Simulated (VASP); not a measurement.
# SnF2: NMR shieldings, part 3 of 3

What are the shielding tensors of SnF2? The cell has space group P2_12_12_1. The start is a cell from a database of measured crystal structures.

VASP 6.6.1, plane waves and PAW; the level of theory is named at each step.

So far. Step 2 (Ground state): The cell has a gap of 2.79 eV on this mesh and a pressure of +3.3 GPa, which holds the misfit of the given cell and coordinates with this functional, and any error of cutoff, mesh and data sets. Spin-orbit coupling is left out, which can shift or reorder these edges. Forces of up to 3.2 eV/Å remain in these settings, which points to faulty coordinates in the entry.

### 3. Shielding tensors (continued)

Level of this step: chemical shifts by linear response (GIPAW), LDA; plane waves and PAW (Sn_d, F) (VASP).

OUTCAR, selected parts (step 3):

```text
 Found     48 irreducible k-points:

   k-points           NKPTS =     48   k-points in BZ     NKDIM =     48   number of bands    NBANDS=     69

   NELECT =     112.0000    total number of electrons

  Total        8.3382187      3.1249706      2.0227849      0.0000000      0.0000000      0.0000000
  in kB       61.4618321     23.0344661     14.9101471      0.0000000      0.0000000      0.0000000
  external PRESSURE =      33.1354818 kB  Pullay stress =       0.0000000 kB

 POSITION                                       TOTAL-FORCE (eV/Angst)
 -----------------------------------------------------------------------------------
      3.62194      2.68780      3.13675         1.996650     -2.099233     -1.340260
      3.86141      2.45140      7.37560        -1.996650      2.099233     -1.340260
      1.12749      5.02100      5.34095         1.996650      2.099233      1.340260
      1.36696      0.11820      1.10210        -1.996650     -2.099233      1.340260
      3.10310      3.60772      0.97494        -0.299641      0.019658      0.179271
      4.38025      1.53148      5.21379         0.299641     -0.019658      0.179271
      0.60865      4.10108      7.50276        -0.299641     -0.019658     -0.179271
      1.88580      1.03812      3.26391         0.299641      0.019658     -0.179271
      2.28991      3.40729      4.27276        -1.848377      1.053844      1.447887
      0.20454      1.73191      0.03391         1.848377     -1.053844      1.447887
      4.78436      4.30151      4.20494        -1.848377     -1.053844     -1.447887
      2.69899      0.83769      8.44379         1.848377      1.053844     -1.447887
 -----------------------------------------------------------------------------------
    total drift:                                0.000000      0.000001      0.000000

 Electric field gradients after diagonalization (V/A^2)
 (convention: |V_zz| > |V_xx| > |V_yy|)
----------------------------------------------------------------------
 ion       V_xx      V_yy      V_zz     asymmetry (V_yy - V_xx)/ V_zz
----------------------------------------------------------------------
   1     163.243   133.080  -296.324       0.102
   2     163.243   133.080  -296.324       0.102
   3     163.243   133.080  -296.324       0.102
   4     163.243   133.080  -296.324       0.102
   5      44.109     3.716   -47.825       0.845
   6      44.109     3.716   -47.825       0.845
   7      44.109     3.716   -47.825       0.845
   8      44.109     3.716   -47.825       0.845
   9     -64.436   -39.409   103.844       0.241
  10     -64.436   -39.409   103.844       0.241
  11     -64.436   -39.409   103.844       0.241
  12     -64.436   -39.409   103.844       0.241
----------------------------------------------------------------------

  ORBITAL MAGNETIC SUSCEPTIBILITY, excluding core contribution
 -------------------------------------------------------------
  Approximate magnetic susceptibility, pGv (10^-6 cm^3/mole)
     1        -87.423189          0.000000          0.000000
     2          0.000000        -85.808477          0.000000
     3          0.000000          0.000000        -97.574246
 -------------------------------------------------------------
  Approximate magnetic susceptibility, vGv (10^-6 cm^3/mole)
     1        -83.581121          0.000000          0.000000
     2          0.000000        -82.117488          0.000000
     3          0.000000          0.000000        -91.308377

  CSA tensor (J. Mason, Solid State Nucl. Magn. Reson. 2, 285 (1993))
  for chemical shielding  (including the isotropic core contribution)

  BDIR labels direction of applied magnetic field (i.e. B0)
  For BDIR==1, B0 along x-axis, etc.
  Induced field listed along cartesian directions for each BDIR
 ------------------------------------------------------------------------------------------
                 EXCLUDING G=0 CONTRIBUTION              INCLUDING G=0 CONTRIBUTION
 ------------------------------------------------------------------------------------------
  ion  BDIR            X           Y           Z                X           Y           Z
          (   iso_shield        span        skew ) (   iso_shield        span        skew )
 ------------------------------------------------------------------------------------------
    1     1    3568.2440   -187.6534   -288.1888        3575.7500   -187.6534   -288.1888
          2    -236.1612   3305.6965     97.7731        -236.1612   3313.0991     97.7731
          3    -296.8069     74.1395   3542.6202        -296.8069     74.1395   3550.7759
          (    3472.1869    756.8526      0.5716 ) (    3479.8750    757.0880      0.5709 )

    2     1    3568.2440   -187.6534    288.1888        3575.7500   -187.6534    288.1888
          2    -236.1612   3305.6965    -97.7731        -236.1612   3313.0991    -97.7731
          3     296.8069    -74.1395   3542.6202         296.8069    -74.1395   3550.7759
          (    3472.1869    756.8526      0.5716 ) (    3479.8750    757.0880      0.5709 )

    3     1    3568.2440    187.6534    288.1888        3575.7500    187.6534    288.1888
          2     236.1612   3305.6965     97.7731         236.1612   3313.0991     97.7731
          3     296.8069     74.1395   3542.6202         296.8069     74.1395   3550.7759
          (    3472.1869    756.8526      0.5716 ) (    3479.8750    757.0880      0.5709 )

    4     1    3568.2440    187.6534   -288.1888        3575.7500    187.6534   -288.1888
          2     236.1612   3305.6965    -97.7731         236.1612   3313.0991    -97.7731
          3    -296.8069    -74.1395   3542.6202        -296.8069    -74.1395   3550.7759
          (    3472.1869    756.8526      0.5716 ) (    3479.8750    757.0880      0.5709 )

    5     1      58.0200    -50.3683     -6.0575          65.5260    -50.3683     -6.0575
          2     -67.6768     68.9956    -14.0005         -67.6768     76.3983    -14.0005
          3      22.7262    -34.8912    100.9521          22.7262    -34.8912    109.1078
          (      75.9892    135.0879     -0.2378 ) (      83.6773    135.2800     -0.2431 )

    6     1      58.0200    -50.3683      6.0575          65.5260    -50.3683      6.0575
          2     -67.6768     68.9956     14.0005         -67.6768     76.3983     14.0005
          3     -22.7262     34.8912    100.9521         -22.7262     34.8912    109.1078
          (      75.9892    135.0879     -0.2378 ) (      83.6773    135.2800     -0.2431 )

    7     1      58.0200     50.3683      6.0575          65.5260     50.3683      6.0575
          2      67.6768     68.9956    -14.0005          67.6768     76.3983    -14.0005
          3     -22.7262    -34.8912    100.9521         -22.7262    -34.8912    109.1078
          (      75.9892    135.0879     -0.2378 ) (      83.6773    135.2800     -0.2431 )

    8     1      58.0200     50.3683     -6.0575          65.5260     50.3683     -6.0575
          2      67.6768     68.9956     14.0005          67.6768     76.3983     14.0005
          3      22.7262     34.8912    100.9521          22.7262     34.8912    109.1078
          (      75.9892    135.0879     -0.2378 ) (      83.6773    135.2800     -0.2431 )

    9     1     173.9032    -32.2396    -71.6560         181.4092    -32.2396    -71.6560
          2     -49.6154    181.5827     77.9686         -49.6154    188.9854     77.9686
          3     -83.9849     79.8356    153.8524         -83.9849     79.8356    162.0081
          (     169.7794    231.0416      0.4284 ) (     177.4676    230.8428      0.4318 )

   10     1     173.9032    -32.2396     71.6560         181.4092    -32.2396     71.6560
          2     -49.6154    181.5827    -77.9686         -49.6154    188.9854    -77.9686
          3      83.9849    -79.8356    153.8524          83.9849    -79.8356    162.0081
          (     169.7794    231.0416      0.4284 ) (     177.4676    230.8428      0.4318 )

   11     1     173.9032     32.2396     71.6560         181.4092     32.2396     71.6560
          2      49.6154    181.5827     77.9686          49.6154    188.9854     77.9686
          3      83.9849     79.8356    153.8524          83.9849     79.8356    162.0081
          (     169.7794    231.0416      0.4284 ) (     177.4676    230.8428      0.4318 )

   12     1     173.9032     32.2396    -71.6560         181.4092     32.2396    -71.6560
          2      49.6154    181.5827    -77.9686          49.6154    188.9854    -77.9686
          3     -83.9849    -79.8356    153.8524         -83.9849    -79.8356    162.0081
          (     169.7794    231.0416      0.4284 ) (     177.4676    230.8428      0.4318 )
 ------------------------------------------------------------------------------------------

[... 7 parts as in an earlier step ...]

[... 2 further parts left out ...]
```

The atoms bear forces, and field gradients depend strongly on their positions. Spin-orbit coupling is left out, which changes shieldings on and beside heavy atoms by much.

This step gave:

| Item | Value |
| --- | --- |
| free energy (TOTEN) | -61.2795 eV |
| Fermi energy | 2.349 eV |
| pressure | 3.314 GPa |
| gap on the k-mesh | 2.785 eV |
| least direct gap on the k-mesh | 3.215 eV |

Valence and core; the G = 0 term is that of a spherical sample. NMR shielding, by row:

```
atom  isotropic shielding (ppm)  span (ppm)     skew  isotropic shielding without the G = 0 term (ppm)
 Sn1                       3480       757.1   0.5709                                              3472
 Sn2                       3480       757.1   0.5709                                              3472
 Sn3                       3480       757.1   0.5709                                              3472
 Sn4                       3480       757.1   0.5709                                              3472
  F5                      83.68       135.3  -0.2431                                             75.99
  F6                      83.68       135.3  -0.2431                                             75.99
  F7                      83.68       135.3  -0.2431                                             75.99
  F8                      83.68       135.3  -0.2431                                             75.99
  F9                      177.5       230.8   0.4318                                             169.8
 F10                      177.5       230.8   0.4318                                             169.8
 F11                      177.5       230.8   0.4318                                             169.8
 F12                      177.5       230.8   0.4318                                             169.8
```

Electric field gradients, by row:

```
atom  Vxx (V/Å²)  Vyy (V/Å²)  Vzz (V/Å²)  asymmetry
 Sn1       163.2       133.1      -296.3      0.102
 Sn2       163.2       133.1      -296.3      0.102
 Sn3       163.2       133.1      -296.3      0.102
 Sn4       163.2       133.1      -296.3      0.102
  F5       44.11       3.716      -47.83      0.845
  F6       44.11       3.716      -47.83      0.845
  F7       44.11       3.716      -47.83      0.845
  F8       44.11       3.716      -47.83      0.845
  F9      -64.44      -39.41       103.8      0.241
 F10      -64.44      -39.41       103.8      0.241
 F11      -64.44      -39.41       103.8      0.241
 F12      -64.44      -39.41       103.8      0.241
```

### 4. Outcome

```yaml
sn_isotropic_shielding: 3479.9 ppm
f_isotropic_shielding: 83.7, 177.5 ppm
```

In words: At LDA the isotropic shieldings are Sn 3479.9 ppm; F 83.7, 177.5 ppm. The widest tensor is that of Sn1, with a span (largest less smallest principal value) of 757 ppm. The largest field gradient is Vzz = -296 V/Å² at Sn1. Shifts were not obtained, since a shift is the shielding of a reference compound, computed alike, less these values; differences between sites of one element need no reference, and the more shielded site has the lower shift. The G = 0 term is the part set by the sample's shape, taken here for a sphere. Spin-orbit effects on the shifts of and near heavy atoms are left out. No finer mesh was run. The cell has space group P2_12_12_1. The given cell is kept, although it stands at +3.3 GPa at LDA and ENCUT = 520 eV, which holds the mismatch of the given cell with this functional and any basis-set error. The atoms weren't relaxed and carry forces of up to 3.2 eV/Å at LDA in the first shielding run, so the numbers belong to the given coordinates, and a relaxation would change them. So large a force or stress means that the entry has faulty coordinates, and the values can't be taken for those of the compound.

Wall times of the underlying runs (VASP, LDA, SnF2, 12 atoms, cutoff 520 eV), all on 4 MPI ranks of AMD EPYC 9R45 (Zen 5), shared host:

| run | k-mesh | wall time |
| --- | --- | --- |
| SCF | 4×4×3 | 47 s |
| NMR shieldings and field gradients | 6×6×4 | 65 min |

[Lines on the potential files, build, host, timing and source positions are cut from VASP's logs without a mark.]

[Logs are printed without paths, hosts, clocks, repeated set-up lines and the standing remarks that a program may print on its own settings, such as how far it seeks lower states.]

[Hosts, paths, dates, database ids (printed as entryN), source tags and the programs' standing remarks are cut or masked in the printed files.]
